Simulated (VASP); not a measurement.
# AlCr2C: accuracy against cost in the SCF threshold and number of MPI ranks

A convergence test on AlCr2C: the SCF threshold and number of MPI ranks. The series runs use PBE. The SCF threshold tried: EDIFF = 0.01; EDIFF = 0.001; EDIFF = 1E-04; EDIFF = 1E-05; EDIFF = 1E-06; EDIFF = 1E-08. The number of MPI ranks tried: 1 ranks; 2 ranks; 4 ranks; 8 ranks. The start is a computed cell from the Materials Project.

Main program and level: VASP 6.6.1; PBE, spin-polarised from a ferromagnetic start; plane waves and PAW (Al, Cr_pv, C).

## Step 1: Starting point

The structure is hexagonal, space group P6_3/mmc (No. 194). Conventional cell: a = 2.825 Å, b = 2.825 Å, c = 12.601 Å, α = 90.00°, β = 90.00°, γ = 120.00°. Nearest to Al lie 6 Cr at 2.64 Å and 6 Al at 2.83 Å. Nearest to Cr lie 3 C at 1.95 Å and 3 Al at 2.64 Å. Nearest to C lie 6 Cr at 1.95 Å. Farther neighbours are not listed.

As a file:

```cif
data_structure
_symmetry_space_group_name_H-M 'P 1'
_symmetry_Int_Tables_number 1
_cell_length_a 2.8251
_cell_length_b 2.8251
_cell_length_c 12.6014
_cell_angle_alpha 90.000
_cell_angle_beta 90.000
_cell_angle_gamma 120.000
_cell_volume 87.10
loop_
_atom_site_label
_atom_site_type_symbol
_atom_site_fract_x
_atom_site_fract_y
_atom_site_fract_z
_atom_site_occupancy
Al1 Al 0.66667 0.33333 0.25000 1
Al2 Al 0.33333 0.66667 0.75000 1
Cr3 Cr 0.33333 0.66667 0.41494 1
Cr4 Cr 0.66667 0.33333 0.91494 1
Cr5 Cr 0.66667 0.33333 0.58506 1
Cr6 Cr 0.33333 0.66667 0.08506 1
C7 C 0.00000 0.00000 0.50000 1
C8 C 0.00000 0.00000 0.00000 1
```

## Step 2: SCF threshold: EDIFF = 0.01

EDIFF stops the electronic loop; forces need it tighter than energies do. PBE, the usual starting point, adds the gradient of the density.

Contents of INCAR:

```
SYSTEM = AlCr2C
PREC = Accurate
ENCUT = 520
EDIFF = 0.01
NELM = 100
ISMEAR = -1
SIGMA = 0.05
LREAL = .FALSE.
ALGO = Normal
GGA = PE
NBANDS = 50
ISPIN = 2
MAGMOM = 0 0 3 3 3 3 0 0
LASPH = .TRUE.
LMAXMIX = 4
LORBIT = 11
LWAVE = .FALSE.
LCHARG = .FALSE.
KPAR = 8
ISIF = 2
```

Contents of POSCAR:

```
AlCr2C
1.0
    2.8251010646      0.0000000000      0.0000000000
   -1.4125505323      2.4466092902      0.0000000000
    0.0000000000      0.0000000000     12.6013736800
Al Cr C
2 4 2
Direct
    0.6666666700      0.3333333300      0.2500000000
    0.3333333300      0.6666666700      0.7500000000
    0.3333333300      0.6666666700      0.4149411600
    0.6666666700      0.3333333300      0.9149411600
    0.6666666700      0.3333333300      0.5850588400
    0.3333333300      0.6666666700      0.0850588400
    0.0000000000      0.0000000000      0.5000000000
    0.0000000000      0.0000000000      0.0000000000
```

Contents of KPOINTS:

```
Automatic mesh
0
Gamma
8 8 2
0 0 0
```

Potentials, in the order of the species: Al, Cr_pv and C (PBE family, release 64).

On the command line:

```bash
> mpirun -np 8 vasp_std
```

Log:

```text
[banner, memory and clock lines left out]
running    8 mpi-ranks, on    1 nodes
 distrk:  each k-point on    1 cores,    8 groups
 distr:  one band on    1 cores,    1 groups

 POSCAR found type information on POSCAR AlCrC
 POSCAR found :  3 types and       8 ions
|                                                                             |
|           W    W    AA    RRRRR   N    N  II  N    N   GGGG   !!!           |
|           W    W   A  A   R    R  NN   N  II  NN   N  G    G  !!!           |
|           W    W  A    A  R    R  N N  N  II  N N  N  G       !!!           |
|           W WW W  AAAAAA  RRRRR   N  N N  II  N  N N  G  GGG   !            |
|           WW  WW  A    A  R   R   N   NN  II  N   NN  G    G                |
|           W    W  A    A  R    R  N    N  II  N    N   GGGG   !!!           |
|                                                                             |
|     For optimal performance we recommend to set                             |
|       NCORE = 2 up to number-of-cores-per-socket                            |
|     NCORE specifies how many cores store one orbital (NPAR=cpu/NCORE).      |
|     This setting can greatly improve the performance of VASP for DFT.       |
|     The default, NCORE=1 might be grossly inefficient on modern             |
|     multi-core architectures or massively parallel machines. Do your        |
|     Unfortunately you need to use the default for GW and RPA                |
|     calculations (for HF NCORE is supported but not extensively tested      |
|     yet).                                                                   |
|                                                                             |

 LDA part: xc-table for (Slater+PW92), standard interpolation
 POSCAR, INCAR and KPOINTS ok, starting setup
 FFT: planning ... GRIDC
 FFT: planning ... GRID_SOFT
 FFT: planning ... GRID
 WAVECAR not read
 entering main loop
       N       E                     dE             d eps       ncg     rms          rms(c)
DAV:   1     0.744420978113E+03    0.74442E+03   -0.32392E+04  4000   0.139E+03
DAV:   2    -0.217713046233E+02   -0.76619E+03   -0.72204E+03  4032   0.439E+02
DAV:   3    -0.759278724509E+02   -0.54157E+02   -0.51924E+02  4566   0.125E+02
DAV:   4    -0.777610066217E+02   -0.18331E+01   -0.18192E+01  4398   0.213E+01
DAV:   5    -0.778052235104E+02   -0.44217E-01   -0.44203E-01  5530   0.318E+00    0.491E+01
DAV:   6    -0.682622416741E+02    0.95430E+01   -0.89829E+01  4964   0.740E+01    0.247E+01
DAV:   7    -0.650582820054E+02    0.32040E+01   -0.33527E+01  4570   0.481E+01    0.138E+01
DAV:   8    -0.647619108339E+02    0.29637E+00   -0.30323E+00  4564   0.110E+01    0.587E+00
DAV:   9    -0.651446153479E+02   -0.38270E+00   -0.54893E-01  5078   0.516E+00    0.282E+00
DAV:  10    -0.653358844016E+02   -0.19127E+00   -0.94564E-02  4646   0.201E+00    0.172E+00
DAV:  11    -0.654312286816E+02   -0.95344E-01   -0.33782E-02  3848   0.895E-01    0.126E+00
DAV:  12    -0.654707155394E+02   -0.39487E-01   -0.22152E-02  4038   0.891E-01    0.942E-01
DAV:  13    -0.654905515260E+02   -0.19836E-01   -0.23657E-02  3594   0.890E-01    0.580E-01
DAV:  14    -0.654983073081E+02   -0.77558E-02   -0.10427E-02  2580   0.585E-01
   1 F= -.65498307E+02 E0= -.65470923E+02  d E =-.547683E-01  mag=     0.3847
```

Elapsed: 21 s, on 8 MPI ranks of Intel Xeon 6975P-C (Granite Rapids), shared host; peak memory 2.7 GiB.

Lines that name or quote the potential files are left out of all logs, and their timing lines are given in words.

From OUTCAR (step 2):

```text
ion  position               nearest neighbor table
   1  0.667  0.333  0.250-   3 2.64   6 2.64   3 2.64   6 2.64   3 2.64   6 2.64
   2  0.333  0.667  0.750-   4 2.64   5 2.64   4 2.64   5 2.64   4 2.64   5 2.64
   3  0.333  0.667  0.415-   7 1.95   7 1.95   7 1.95   1 2.64   1 2.64   1 2.64   5 2.69   5 2.69
                             5 2.69
   4  0.667  0.333  0.915-   8 1.95   8 1.95   8 1.95   2 2.64   2 2.64   2 2.64   6 2.69   6 2.69
                             6 2.69
   5  0.667  0.333  0.585-   7 1.95   7 1.95   7 1.95   2 2.64   2 2.64   2 2.64   3 2.69   3 2.69
                             3 2.69
   6  0.333  0.667  0.085-   8 1.95   8 1.95   8 1.95   1 2.64   1 2.64   1 2.64   4 2.69   4 2.69
                             4 2.69
   7  0.000  0.000  0.500-   3 1.95   5 1.95   3 1.95   5 1.95   5 1.95   3 1.95
   8  0.000  0.000  0.000-   4 1.95   6 1.95   6 1.95   4 1.95   4 1.95   6 1.95

  LATTYP: Found a hexagonal cell.
 ALAT       =     2.8251010646
 C/A-ratio  =     4.4605036747

 Subroutine GETGRP returns: Found 24 space group operations
 (whereof 12 operations were pure point group operations)

The static configuration has the point symmetry D_3d.
 The point group associated with its full space group is D_6h.

 Found     20 irreducible k-points:

   k-points           NKPTS =     20   k-points in BZ     NKDIM =     20   number of bands    NBANDS=     50

   dimension x,y,z NGX =    24 NGY =   24 NGZ =   96
   dimension x,y,z NGXF=    48 NGYF=   48 NGZF=  192

   ENCUT  =  520.0 eV  38.22 Ry    6.18 a.u.   5.25  5.25 23.43*2*pi/ulx,y,z

   NELECT =      62.0000    total number of electrons

 k-points in reciprocal lattice and weights: Automatic mesh
   0.00000000  0.00000000  0.00000000       0.008
   0.12500000  0.00000000  0.00000000       0.047
   0.25000000  0.00000000  0.00000000       0.047
   0.37500000  0.00000000  0.00000000       0.047
   0.50000000  0.00000000  0.00000000       0.023
   0.12500000  0.12500000  0.00000000       0.047
   0.25000000  0.12500000  0.00000000       0.094
   0.37500000  0.12500000  0.00000000       0.094
   0.25000000  0.25000000  0.00000000       0.047
[...]
0.25000000  0.25000000  0.50000000       0.047
   0.37500000  0.25000000  0.50000000       0.047

 average (electrostatic) potential at core
       1 -69.8880       2 -69.8880       3 -66.7500       4 -66.7500       5 -66.7500
       6 -66.7500       7 -45.0575       8 -45.0575

 E-fermi :  10.1844

 spin component 1
 k-point     1 :       0.0000    0.0000    0.0000
  band No.  band energies     occupation
    ...
     30       9.0770      1.00000
     31       9.8973      0.99680
     32       9.8973      0.99680
     33       9.9289      0.99400
     34       9.9289      0.99400
     35      10.7237      0.00002
     36      10.7237      0.00002
     37      10.7713      0.00001
     38      10.7713      0.00001
     39      12.8790      0.00000
    ...

 k-point     2 :       0.1250    0.0000    0.0000
  band No.  band energies     occupation
    ...
     30       9.2792      1.00000
     31       9.5217      1.00000
     32       9.8470      0.99883
     33       9.8678      0.99822
     34       9.8811      0.99768
     35      10.8086      0.00000
     36      10.8350      0.00000
     37      10.8612      0.00000
     38      11.0241      0.00000
     39      12.9914      0.00000
    ...

 k-point     3 :       0.2500    0.0000    0.0000
  band No.  band energies     occupation
    ...
     28       8.9337      1.00000
     29       9.5480      1.00000
     30       9.6482      0.99998
     31       9.7005      0.99994
     32       9.9718      0.98598
     33      10.1949      0.44753
     34      10.2138      0.35717
     35      10.8749      0.00000
     36      10.9463      0.00000
     37      11.0029      0.00000
    ...

 k-point     4 :       0.3750    0.0000    0.0000
  band No.  band energies     occupation
    ...
     26       7.9942      1.00000
     27       8.0067      1.00000
     28       8.1419      1.00000
     29      10.0784      0.89290
     30      10.1622      0.60921
     31      10.2428      0.23711
     32      10.2761      0.13772
     33      10.8294      0.00000
     34      10.8397      0.00000
     35      10.9874      0.00000
    ...

 k-point     5 :       0.5000    0.0000    0.0000
  band No.  band energies     occupation
    ...
     24       6.8858      1.00000
     25       6.9866      1.00000
     26       7.0450      1.00000
     27       8.1209      1.00000
     28       8.1583      1.00000
     29      10.2400      0.24737
     30      10.4128      0.01028
     31      10.5243      0.00111
     32      10.5272      0.00105
     33      10.9616      0.00000
    ...

 k-point     6 :       0.1250    0.1250    0.0000
  band No.  band energies     occupation
    ...
     30       9.4325      1.00000
     31       9.4837      1.00000
     32       9.9658      0.98754
     33      10.0066      0.97224
     34      10.1547      0.64430
     35      10.7417      0.00001
     36      10.8534      0.00000
     37      11.1238      0.00000
     38      11.6572      0.00000
     39      13.0850      0.00000
    ...

  Total        1.0227303      1.0227303      1.7094634      0.0000000      0.0000000      0.0000000
  in kB       18.8128772     18.8128772     31.4451661      0.0000000      0.0000000      0.0000000
  external PRESSURE =      23.0236402 kB  Pullay stress =       0.0000000 kB

  energy-cutoff  :      520.00
  volume of cell :       87.10
      direct lattice vectors                 reciprocal lattice vectors
     2.825101065  0.000000000  0.000000000     0.353969638  0.204364466  0.000000000
    -1.412550532  2.446609290  0.000000000     0.000000000  0.408728931  0.000000000
     0.000000000  0.000000000 12.601373680     0.000000000  0.000000000  0.079356428

 POSITION                                       TOTAL-FORCE (eV/Angst)
 -----------------------------------------------------------------------------------
      1.41255      0.81554      3.15034         0.000000      0.000000      0.000000
     -0.00000      1.63107      9.45103         0.000000      0.000000      0.000000
     -0.00000      1.63107      5.22883         0.000000      0.000000     -0.058438
      1.41255      0.81554     11.52952        -0.000000     -0.000000     -0.058438
      1.41255      0.81554      7.37255        -0.000000     -0.000000      0.058438
     -0.00000      1.63107      1.07186         0.000000      0.000000      0.058438
      0.00000      0.00000      6.30069         0.000000      0.000000      0.000000
      0.00000      0.00000      0.00000         0.000000      0.000000      0.000000
 -----------------------------------------------------------------------------------
    total drift:                               -0.000008      0.000005     -0.000000

  FREE ENERGIE OF THE ION-ELECTRON SYSTEM (eV)
  ---------------------------------------------------
  free  energy   TOTEN  =       -65.4983073081 eV

  energy  without entropy=      -65.4435390471  energy(sigma->0) =      -65.47092318

 total charge
# of ion       s       p       d       tot
------------------------------------------
    1        0.415   0.406   0.000   0.820
    2        0.415   0.406   0.000   0.820
    3        0.347   6.424   4.386  11.157
    4        0.347   6.424   4.386  11.157
    5        0.347   6.424   4.386  11.157
    6        0.347   6.424   4.386  11.157
    7        0.908   1.584   0.000   2.493
    8        0.908   1.584   0.000   2.493
--------------------------------------------------
tot          4.034  29.675  17.544  51.254

 magnetization (x)
# of ion       s       p       d       tot
------------------------------------------
    1       -0.002  -0.002   0.000  -0.004
    2       -0.002  -0.002   0.000  -0.004
    3        0.001   0.001   0.114   0.116
    4        0.001   0.001   0.114   0.116
    5        0.001   0.001   0.114   0.116
    6        0.001   0.001   0.114   0.116
    7       -0.002  -0.011   0.000  -0.013
    8       -0.002  -0.011   0.000  -0.013
--------------------------------------------------
tot         -0.005  -0.023   0.458   0.429

[... 6 further parts left out ...]
```

The magnetic state follows from one typed start and may not be the lowest. The k-mesh is coarse for a metal.

This step gave:

```yaml
scf_cycles: 14
electrons: 62
bands: 50
irreducible_k_points: 20
symmetry_operations: 24
free_energy_toten: -65.4983 eV
energy_at_zero_smearing: -65.4709 eV
fermi_energy: 10.18 eV
pressure: 2.302 GPa
moment_of_the_cell_from_the_last_line_of_the_log: 0.3847 μB
metallic: yes
```

Spin moment in the PAW sphere by atom:

| atom | spin moment in the PAW sphere (μB) |
| --- | --- |
| Al1 | -0.004 |
| Al2 | -0.004 |
| Cr3 | 0.116 |
| Cr4 | 0.116 |
| Cr5 | 0.116 |
| Cr6 | 0.116 |
| C7 | -0.013 |
| C8 | -0.013 |

The series starts at -8.1839 eV an atom and 2.30 GPa, after 14 cycles in 21 s.

## Step 3: SCF threshold: EDIFF = 0.001

INCAR: that of step 2 with these lines changed.

```diff
@@ -3,3 +3,3 @@
 ENCUT = 520
-EDIFF = 0.01
+EDIFF = 0.001
 NELM = 100
```

POSCAR is that of step 2.

KPOINTS is that of step 2.

On the command line:

```bash
> mpirun -np 8 vasp_std
```

Log:

```text
[banner, memory and clock lines left out]
running    8 mpi-ranks, on    1 nodes
[...]
[... a notice as in an earlier step ...]

 LDA part: xc-table for (Slater+PW92), standard interpolation
 POSCAR, INCAR and KPOINTS ok, starting setup
[...]
entering main loop
       N       E                     dE             d eps       ncg     rms          rms(c)
[... 9 cycles as in an earlier step ...]
DAV:  10    -0.653359373082E+02   -0.19132E+00   -0.95111E-02  4958   0.201E+00    0.172E+00
DAV:  11    -0.654312089983E+02   -0.95272E-01   -0.33636E-02  4742   0.891E-01    0.126E+00
DAV:  12    -0.654707050037E+02   -0.39496E-01   -0.22628E-02  5162   0.884E-01    0.946E-01
DAV:  13    -0.654906391732E+02   -0.19934E-01   -0.22382E-02  4960   0.884E-01    0.582E-01
DAV:  14    -0.654984376424E+02   -0.77985E-02   -0.10375E-02  4722   0.564E-01    0.261E-01
DAV:  15    -0.654998333582E+02   -0.13957E-02   -0.19476E-03  3460   0.245E-01    0.157E-01
DAV:  16    -0.655002674389E+02   -0.43408E-03   -0.99141E-04  2562   0.189E-01
   1 F= -.65500267E+02 E0= -.65471824E+02  d E =-.568872E-01  mag=     0.1715
```

Elapsed: 25 s, on 8 MPI ranks; peak memory 2.7 GiB; 2.9 min of CPU time.

From OUTCAR (step 3):

```text
  Total        1.6404691      1.6404691      2.1548562      0.0000000     -0.0000000      0.0000000
  in kB       30.1760333     30.1760333     39.6380582      0.0000000     -0.0000000      0.0000000
  external PRESSURE =      33.3300416 kB  Pullay stress =       0.0000000 kB

 POSITION                                       TOTAL-FORCE (eV/Angst)
 -----------------------------------------------------------------------------------
      1.41255      0.81554      3.15034         0.000000     -0.000000     -0.000000
     -0.00000      1.63107      9.45103         0.000000      0.000000     -0.000000
     -0.00000      1.63107      5.22883        -0.000000     -0.000000     -0.056236
      1.41255      0.81554     11.52952         0.000000     -0.000000     -0.056236
      1.41255      0.81554      7.37255         0.000000      0.000000      0.056236
     -0.00000      1.63107      1.07186        -0.000000      0.000000      0.056236
      0.00000      0.00000      6.30069         0.000000     -0.000000     -0.000000
      0.00000      0.00000      0.00000         0.000000     -0.000000     -0.000000
 -----------------------------------------------------------------------------------
    total drift:                               -0.000008      0.000005     -0.000000

  FREE ENERGIE OF THE ION-ELECTRON SYSTEM (eV)
  ---------------------------------------------------
  free  energy   TOTEN  =       -65.5002674389 eV

  energy  without entropy=      -65.4433801985  energy(sigma->0) =      -65.47182382

 magnetization (x)
# of ion       s       p       d       tot
------------------------------------------
    1       -0.001  -0.001   0.000  -0.001
    2       -0.001  -0.001   0.000  -0.001
    3        0.000   0.000   0.053   0.054
    4        0.000   0.000   0.053   0.054
    5        0.000   0.000   0.053   0.054
    6        0.000   0.000   0.053   0.054
    7       -0.001  -0.004   0.000  -0.005
    8       -0.001  -0.004   0.000  -0.005
--------------------------------------------------
tot         -0.001  -0.008   0.214   0.204

[... 2 parts as in an earlier step ...]

[... 1 further part left out ...]
[key lines of the parts left out:]
E-fermi :  10.1922
```

The moments of the start collapse, so the state is non-magnetic; other starts or orders were not tried.

Against the run before the energy moves by -0.11 meV an atom and the pressure by +1.03 GPa, after 16 cycles in 25 s.

(Part 1 of 3 ends here.)

[Lines on the potential files, build, host, timing and source positions are cut from VASP's logs without a mark.]

[Logs are printed without paths, hosts, clocks, repeated set-up lines and the standing remarks that a program may print on its own settings, such as how far it seeks lower states.]

[Hosts, paths, dates, database ids (printed as entryN), source tags and the programs' standing remarks are cut or masked in the printed files.]

[A measured line is paired with the nearest computed mode of its activity, which favours agreement.]

[In band tables of VASP the shares of atoms and orbitals are scaled to a sum of 1 inside the atoms' spheres.]
